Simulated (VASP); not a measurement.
# Zn15CuO16 (a cell with a defect) in VASP: single point with PBEsol+U

Aim: the single point of Zn15CuO16 (a cell with a defect) with PBEsol+U.

Program: VASP 6.6.1. These are calculated values, not measurements. Logs are shortened: lines on timing, memory, paths and dates and some standing lists are left out, and cuts for length are marked.

## (1) The structure

The cell holds a defect, 32 atoms: a = 6.499 Å, b = 6.499 Å, c = 10.408 Å, α = 90.00°, β = 90.00°, γ = 120.00°.

## (2) Single point, PBEsol+U

The input, INCAR:

```
SYSTEM = Zn15CuO16
PREC     = Accurate       ! precision mode
ENCUT    = 450            ! plane-wave cutoff, eV
EDIFF    = 1E-5           ! SCF threshold, eV
ISMEAR   = 0              ! smearing method
SIGMA    = 0.03           ! smearing width, eV
LREAL    = Auto         
LASPH    = .True.         ! aspherical terms in the spheres
NELM     = 120            ! most SCF steps
ALGO     = Normal         ! electronic algorithm
ISIF     = 2              ! what is computed and relaxed
LWAVE    = .False.        ! write WAVECAR
LCHARG   = .False.        ! write CHGCAR
LMAXMIX  = 4              ! l up to which the mixer works
LDAU     = .True.         ! DFT+U
LDAUTYPE = 2            
LDAUL    = 2 -1 -1        ! shell
LDAUU    = 5 0 0          ! U, eV
LDAUJ    = 0 0 0        
LDAUPRINT= 1            
GGA      = PS             ! functional
NBANDS   = 166            ! bands
LORBIT   = 11             ! projections on sites
KPAR     = 4
```

The input, KPOINTS:

```
regular mesh
0
Gamma
  3 3 2
  0 0 0
```

The input, POSCAR:

```
Zn15CuO16
1.0
    6.4988000000      0.0000000000      0.0000000000
   -3.2494000000      5.6281258941      0.0000000000
    0.0000000000      0.0000000000     10.4076000000
Cu Zn O
1 15 16
Direct
    0.1666666667      0.3333333333      0.0000000000
    0.1666666667      0.3333333333      0.5000000000
    0.1666666667      0.8333333333      0.0000000000
    0.1666666667      0.8333333333      0.5000000000
    0.6666666667      0.3333333333      0.0000000000
    0.6666666667      0.3333333333      0.5000000000
    0.6666666667      0.8333333333      0.0000000000
    0.6666666667      0.8333333333      0.5000000000
    0.3333333333      0.1666666667      0.2500000000
    0.3333333333      0.1666666667      0.7500000000
    0.3333333333      0.6666666667      0.2500000000
    0.3333333333      0.6666666667      0.7500000000
    0.8333333333      0.1666666667      0.2500000000
    0.8333333333      0.1666666667      0.7500000000
    0.8333333333      0.6666666667      0.2500000000
    0.8333333333      0.6666666667      0.7500000000
    0.1666666667      0.3333333333      0.1910500000
    0.1666666667      0.3333333333      0.6910500000
    0.1666666667      0.8333333333      0.1910500000
    0.1666666667      0.8333333333      0.6910500000
    0.6666666667      0.3333333333      0.1910500000
    0.6666666667      0.3333333333      0.6910500000
    0.6666666667      0.8333333333      0.1910500000
    0.6666666667      0.8333333333      0.6910500000
    0.3333333333      0.1666666667      0.4410500000
    0.3333333333      0.1666666667      0.9410500000
    0.3333333333      0.6666666667      0.4410500000
    0.3333333333      0.6666666667      0.9410500000
    0.8333333333      0.1666666667      0.4410500000
    0.8333333333      0.1666666667      0.9410500000
    0.8333333333      0.6666666667      0.4410500000
    0.8333333333      0.6666666667      0.9410500000
```

Potentials or basis: VASP PAW PBE potentials, release 64 (Cu, Zn, O).

Launch:

```sh
cat potpaw_PBE.64/Cu/POTCAR potpaw_PBE.64/Zn/POTCAR potpaw_PBE.64/O/POTCAR > POTCAR
mpirun -np 4 vasp_std > vasp.out
```

OUTCAR:

```text
SYSTEM = Zn15CuO16
   PREC = Accurate
   ENCUT = 450
   EDIFF = 1E-5
   ISMEAR = 0
   LREAL = Auto
   LASPH = .True.
   NELM = 120
   ISIF = 2
   GGA = PS
   LORBIT = 11

 ion  position               nearest neighbor table
   1  0.167  0.333  0.000-  26 1.97  28 1.97  30 1.97  17 1.99
   2  0.167  0.333  0.500-  25 1.97  27 1.97  29 1.97  18 1.99
   3  0.167  0.833  0.000-  28 1.97  26 1.97  32 1.97  19 1.99
   4  0.167  0.833  0.500-  27 1.97  25 1.97  31 1.97  20 1.99
   5  0.667  0.333  0.000-  30 1.97  32 1.97  26 1.97  21 1.99
   6  0.667  0.333  0.500-  29 1.97  31 1.97  25 1.97  22 1.99
[... 24 lines left out ...]
  31  0.833  0.667  0.441-   8 1.97   6 1.97   4 1.97  15 1.99
  32  0.833  0.667  0.941-   7 1.97   5 1.97   3 1.97  16 1.99

  LATTYP: Found a hexagonal cell.
 ALAT       =     6.4988000000
 C/A-ratio  =     1.6014648858

  Lattice vectors:

 A1 = (   6.4988000000,   0.0000000000,   0.0000000000)
 A2 = (  -3.2494000000,   5.6281258941,   0.0000000000)
 A3 = (   0.0000000000,   0.0000000000,  10.4076000000)

Analysis of symmetry for initial positions (statically):
=====================================================================
 Subroutine PRICEL returns:
 Original cell was already a primitive cell.

 Routine SETGRP: Setting up the symmetry group for a
 hexagonal supercell.

 Subroutine GETGRP returns: Found  6 space group operations
 (whereof  2 operations were pure point group operations)
 out of a pool of 24 trial point group operations.

The static configuration has the point symmetry C_1h.
 The point group associated with its full space group is C_3v.

Analysis of symmetry for dynamics (positions and initial velocities):
=====================================================================
 Subroutine PRICEL returns:
 Original cell was already a primitive cell.

 Routine SETGRP: Setting up the symmetry group for a
 hexagonal supercell.

 Subroutine GETGRP returns: Found  6 space group operations
 (whereof  2 operations were pure point group operations)
 out of a pool of 24 trial point group operations.

The dynamic configuration has the point symmetry C_1h.
 The point group associated with its full space group is C_3v.

 Subroutine INISYM returns: Found  6 space group operations
 (whereof  2 operations are pure point group operations),
 and found     1 'primitive' translations

----------------------------------------------------------------------------------------

                                     Primitive cell

  volume of cell :     380.6690

  direct lattice vectors                    reciprocal lattice vectors
     6.498800000  0.000000000  0.000000000     0.153874561  0.088839519  0.000000000
    -3.249400000  5.628125894  0.000000000     0.000000000  0.177679039  0.000000000
     0.000000000  0.000000000 10.407600000     0.000000000  0.000000000  0.096083631

  length of vectors
     6.498800000  6.498800000 10.407600000     0.177679039  0.177679039  0.096083631

  position of ions in fractional coordinates (direct lattice)
     0.166666667  0.333333333  0.000000000
     0.166666667  0.333333333  0.500000000
     0.166666667  0.833333333  0.000000000
     0.166666667  0.833333333  0.500000000
     0.666666667  0.333333333  0.000000000
     0.666666667  0.333333333  0.500000000
[... 24 lines left out ...]
     0.833333333  0.666666667  0.441050000
     0.833333333  0.666666667  0.941050000

  ion indices of the primitive-cell ions
   primitive index   ion index
                 1           1
                 2           2
                 3           3
                 4           4
                 5           5
                 6           6
[... 24 lines left out ...]
                31          31
                32          32

[... 60 lines left out ...]
   POTIM  = 0.5000    time-step for ionic-motion
   TEBEG  =    0.0;   TEEND  =   0.0 temperature during run
   PSTRESS=    0.0 pullay stress
   NELECT =     287.0000    total number of electrons
   NUPDOWN=      -1.0000    fix difference up-down
   EMIN   =  10.00;   EMAX   =-10.00  energy-range for DOS
   EFERMI =   0.00;   METHOD = LEGACY
   ISMEAR =     0;   SIGMA  =   0.03  broadening in eV -4-tet -1-fermi 0-gaus
   EFERMI_NEDOS =   21; number of points for ismear=-14 and -15
   IALGO  =     38    algorithm
   IMIX   =      4    mixing-type and parameters
     AMIX     =   0.40;   BMIX     =  1.00
     AMIX_MAG =   1.60;   BMIX_MAG =  1.00
  volume/ion in A,a.u.               =      11.90        80.28
  Fermi-wavevector in a.u.,A,eV,Ry     =   1.490000  2.815692 30.206295  2.220100
  Thomas-Fermi vector in A             =   2.602837
   LORBIT       =     11    0 simple, 1 ext, 2 COOP (PROOUT), +10 PAW based schemes
 LDA+U is selected, type is set to LDAUTYPE =  2
   angular momentum for each species LDAUL =     2   -1   -1
   U (eV)           for each species LDAUU =   5.0  0.0  0.0
   J (eV)           for each species LDAUJ =   0.0  0.0  0.0
   GGA     = PS    functional components
   LHFCALC =     F    Hartree Fock is set to
   AEXX    =    0.0000 exact exchange contribution
   IVDW    =     0    specifies the selected vdW correction
   LEPSILON=     F    determine dielectric tensor
   LRPA    =     F    only Hartree local field effects (RPA)
 non-spin polarized calculation
 Gauss-broadening in eV      SIGMA  =   0.03
  energy-cutoff  :      450.00
  volume of cell :      380.67
 maximum number of plane-waves:      8305
 NGX is ok and might be reduce to    48
   NGX = 23   NGY = 23   NGZ = 37

atom =   1  type =  1  l = 2

 onsite density matrix

spin component  1

  0.9133  0.0000 -0.0000 -0.0445 -0.0000
  0.0000  0.9341  0.0000  0.0000 -0.0445
 -0.0000  0.0000  0.9770  0.0000 -0.0000
 -0.0445  0.0000  0.0000  0.9341 -0.0000
 -0.0000 -0.0445 -0.0000 -0.0000  0.9133

spin component  2

  0.9133  0.0000 -0.0000 -0.0445 -0.0000
  0.0000  0.9341  0.0000  0.0000 -0.0445
 -0.0000  0.0000  0.9770  0.0000 -0.0000
 -0.0445  0.0000  0.0000  0.9341 -0.0000
 -0.0000 -0.0445 -0.0000 -0.0000  0.9133

 occupancies and eigenvectors

  o =  0.8780  v =  0.0000 -0.6216 -0.0000  0.0000 -0.7834  0.0000  0.0000  0.0000  0.0000  0.0000      0.0000  0.0000  0.0000  0.0000  0.0000  0.0000  0.0000  0.0000  0.0000  0.0000
  o =  0.8780  v =  0.0000  0.0000  0.0000  0.0000  0.0000  0.0000 -0.6216 -0.0000  0.0000 -0.7834      0.0000  0.0000  0.0000  0.0000  0.0000  0.0000  0.0000  0.0000  0.0000  0.0000
  o =  0.8780  v =  0.7834  0.0000  0.0000  0.6216  0.0000  0.0000  0.0000  0.0000  0.0000  0.0000      0.0000  0.0000  0.0000  0.0000  0.0000  0.0000  0.0000  0.0000  0.0000  0.0000
  o =  0.8780  v =  0.0000  0.0000  0.0000  0.0000  0.0000  0.7834  0.0000  0.0000  0.6216  0.0000      0.0000  0.0000  0.0000  0.0000  0.0000  0.0000  0.0000  0.0000  0.0000  0.0000
  o =  0.9694  v = -0.0000 -0.7834  0.0000  0.0000  0.6216  0.0000  0.0000  0.0000  0.0000  0.0000      0.0000  0.0000  0.0000  0.0000  0.0000  0.0000  0.0000  0.0000  0.0000  0.0000
  o =  0.9694  v =  0.0000  0.0000  0.0000  0.0000  0.0000 -0.0000 -0.7834  0.0000  0.0000  0.6216      0.0000  0.0000  0.0000  0.0000  0.0000  0.0000  0.0000  0.0000  0.0000  0.0000
  o =  0.9694  v =  0.0000  0.0000  0.0000  0.0000  0.0000 -0.6216  0.0000 -0.0000  0.7834 -0.0000      0.0000  0.0000  0.0000  0.0000  0.0000  0.0000  0.0000  0.0000  0.0000  0.0000
  o =  0.9694  v = -0.6216  0.0000 -0.0000  0.7834 -0.0000  0.0000  0.0000  0.0000  0.0000  0.0000      0.0000  0.0000  0.0000  0.0000  0.0000  0.0000  0.0000  0.0000  0.0000  0.0000
  o =  0.9770  v =  0.0000  0.0000  0.0000  0.0000  0.0000 -0.0000  0.0000  1.0000  0.0000 -0.0000      0.0000  0.0000  0.0000  0.0000  0.0000  0.0000  0.0000  0.0000  0.0000  0.0000
  o =  0.9770  v = -0.0000  0.0000  1.0000  0.0000 -0.0000  0.0000  0.0000  0.0000  0.0000  0.0000      0.0000  0.0000  0.0000  0.0000  0.0000  0.0000  0.0000  0.0000  0.0000  0.0000

 number of electron     287.0000553 magnetization

 Free energy of the ion-electron system (eV)
  ---------------------------------------------------
  ext. energy  EPLUGINS =         0.00000000
  ---------------------------------------------------
  free energy    TOTEN  =      -153.72774078 eV

  energy without entropy =     -153.71716347  energy(sigma->0) =     -153.72245213

 E-fermi :   1.3964     XC(G=0): -11.1816

 val. band max:        1.3855520121   @ k =   0.3333   0.0000   0.5000
 cond. band min:       1.3979657616   @ k =   0.3333   0.0000   0.0000
 fundamental gap:      0.0124137495
 Fermi energy:         1.3964190710

 k-point     1 :       0.0000    0.0000    0.0000
  band No.  band energies     occupation
      1     -16.8956      2.00000
      2     -16.5391      2.00000
      3     -16.5297      2.00000
      4     -16.2095      2.00000
      5     -16.2095      2.00000
      6     -16.1967      2.00000
[... 937 lines left out ...]
    154       7.6340      0.00000
    155       7.6593      0.00000
 [bands above 155 left out]

------------------------ aborting loop because EDIFF is reached ----------------------------------------

  FORCE on cell =-STRESS in cart. coord.  units (eV):
  Direction    XX          YY          ZZ          XY          YZ          ZX
  --------------------------------------------------------------------------------------
  -------------------------------------------------------------------------------------
  Total       -6.1710328     -6.1710328     -3.2622460     -0.0000000     -0.0000000      0.0000000
  in kB      -25.9729253    -25.9729253    -13.7302905     -0.0000000     -0.0000000      0.0000000
  external PRESSURE =     -21.8920471 kB  Pullay stress =       0.0000000 kB

 VOLUME and BASIS-vectors are now :
 -----------------------------------------------------------------------------
  energy-cutoff  :      450.00
  volume of cell :      380.67
      direct lattice vectors                 reciprocal lattice vectors
     6.498800000  0.000000000  0.000000000     0.153874561  0.088839519  0.000000000
    -3.249400000  5.628125894  0.000000000     0.000000000  0.177679039  0.000000000
     0.000000000  0.000000000 10.407600000     0.000000000  0.000000000  0.096083631

 POSITION                                       TOTAL-FORCE (eV/Angst)
 -----------------------------------------------------------------------------------
      0.00000      1.87604      0.00000        -0.000000      0.000000     -0.135089
      0.00000      1.87604      5.20380        -0.000000      0.000000     -0.016518
     -1.62470      4.69010      0.00000         0.053110      0.030663      0.029903
     -1.62470      4.69010      5.20380         0.008210      0.004740      0.010244
      3.24940      1.87604      0.00000        -0.000000     -0.061327      0.029903
      3.24940      1.87604      5.20380        -0.000000     -0.009480      0.010244
[... 24 lines left out ...]
      3.24940      3.75208      4.59027        -0.000000      0.000000     -0.032154
      3.24940      3.75208      9.79407        -0.000000      0.000000      0.013792
 -----------------------------------------------------------------------------------
    total drift:                                0.000005      0.000002     -0.005521

  FREE ENERGIE OF THE ION-ELECTRON SYSTEM (eV)
  ---------------------------------------------------
  free  energy   TOTEN  =      -153.7277407837 eV

  energy  without entropy=     -153.7171634729  energy(sigma->0) =     -153.72245213

 total charge

# of ion       s       p       d       tot
------------------------------------------
    1        0.333   0.368   9.320  10.021
    2        0.462   0.495   9.903  10.859
    3        0.464   0.494   9.891  10.849
    4        0.463   0.495   9.903  10.860
    5        0.464   0.494   9.891  10.849
    6        0.463   0.495   9.903  10.860
[... 24 lines left out ...]
   31        1.554   3.441   0.000   4.995
   32        1.555   3.439   0.000   4.993
--------------------------------------------------
tot         32.163  62.707 157.803 252.674
```

Wall time 3.2 min (4 MPI ranks of Intel Xeon Platinum 8488C (Sapphire Rapids), shared host); peak memory 0.53 GiB.

Results:

| Quantity | Value |
| --- | --- |
| Free energy | -153.7277 eV |
| Largest force | 0.340 eV/Å |
| Band gap on the k mesh | none (metal or under the smearing width) |
| Valence electrons inside the program's atomic spheres | Cu 10.02; Zn 10.86, 10.85; O 4.98, 4.99, 4.97, 5.00 |

Forces in eV/Å, atoms in the order of the input:
```
Cu   0.000  0.000 -0.135
Zn   0.000  0.000 -0.017
Zn   0.053  0.031  0.030
Zn   0.008  0.005  0.010
Zn   0.000 -0.061  0.030
Zn   0.000 -0.009  0.010
Zn  -0.053  0.031  0.030
Zn  -0.008  0.005  0.010
Zn  -0.161  0.093 -0.049
Zn  -0.049  0.029  0.106
Zn   0.000 -0.185 -0.049
Zn   0.000 -0.057  0.106
Zn   0.161  0.093 -0.049
Zn   0.049  0.029  0.106
Zn   0.000  0.000  0.036
Zn   0.000  0.000 -0.006
O    0.000  0.000  0.340
O    0.000  0.000 -0.071
O    0.001  0.001 -0.067
O   -0.014 -0.008 -0.020
O    0.000 -0.001 -0.067
O    0.000  0.016 -0.020
O   -0.001  0.001 -0.067
O    0.014 -0.008 -0.020
O    0.030 -0.017  0.009
O    0.043 -0.025 -0.062
O    0.000  0.034  0.009
O    0.000  0.049 -0.062
O   -0.030 -0.017  0.009
O   -0.043 -0.025 -0.062
O    0.000  0.000 -0.032
O    0.000  0.000  0.014
```

Eigenvalues of the final occupation matrices:
| site | spin | trace | eigenvalues |
| --- | --- | --- | --- |
| site 1 d | 1 | 4.67 | 0.88 0.88 0.97 0.97 0.98 |
| site 1 d | 2 | 4.67 | 0.88 0.88 0.97 0.97 0.98 |

Caveat: the k mesh is coarse (spacing up to 0.37 Å⁻¹), so the values aren't converged; the cutoff is under 1.25 times the usual one of these potentials, so pressure, stress and relaxed cells hold a basis-set (Pulay) error; the PAW data sets were made with another functional, which shifts forces and pressure a little; an odd number of electrons without spin polarisation forces a metal; a magnetic or distorted state may lie lower; the run has no spin polarisation; U without spin polarisation on a metal has little footing.
